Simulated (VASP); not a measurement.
Cost and result of VASP (PAW) for the bulk modulus of Re (hcp). Static lattice, third-order Birch-Murnaghan fit over five volumes. The cost counts the five points of the equation of state, all on the same mesh and cut-off. With r2SCAN it took about 30 core-minutes. The timings are rough (shared machines, no repeats); factors under 2 mean little.

Measured: 369 GPa at 0 K (as given by Vázquez-Parga, Fernández-Martínez, Viñes, J. Chem. Theory Comput. (2023), doi:10.1021/acs.jctc.3c00612, Supporting …; zero-point energy and finite temperature contributions removed).

```tsv
level	k-mesh	cut-off (eV)	bulk modulus (GPa)	error (%)	cost over r2SCAN
PBE-D4	15×15×8	520	394	+6.8	about 1/6
AM05	15×15×8	520	407	+10.4	about 1/6
RPBE	15×15×8	520	361	-2.0	about 1/5
optB88-vdW	15×15×8	520	367	-0.4	about 1/4
r2SCAN	15×15×8	520	397	+7.7	reference
r2SCAN+rVV10	15×15×8	520	403	+9.2	within a factor of 2
SCAN	15×15×8	520	413	+12.1	within a factor of 2
```

Within 5 % of the measurement lie RPBE, optB88-vdW; they cost about 1/5 and 1/4 as much as r2SCAN.

The compound is Re in the hcp structure.
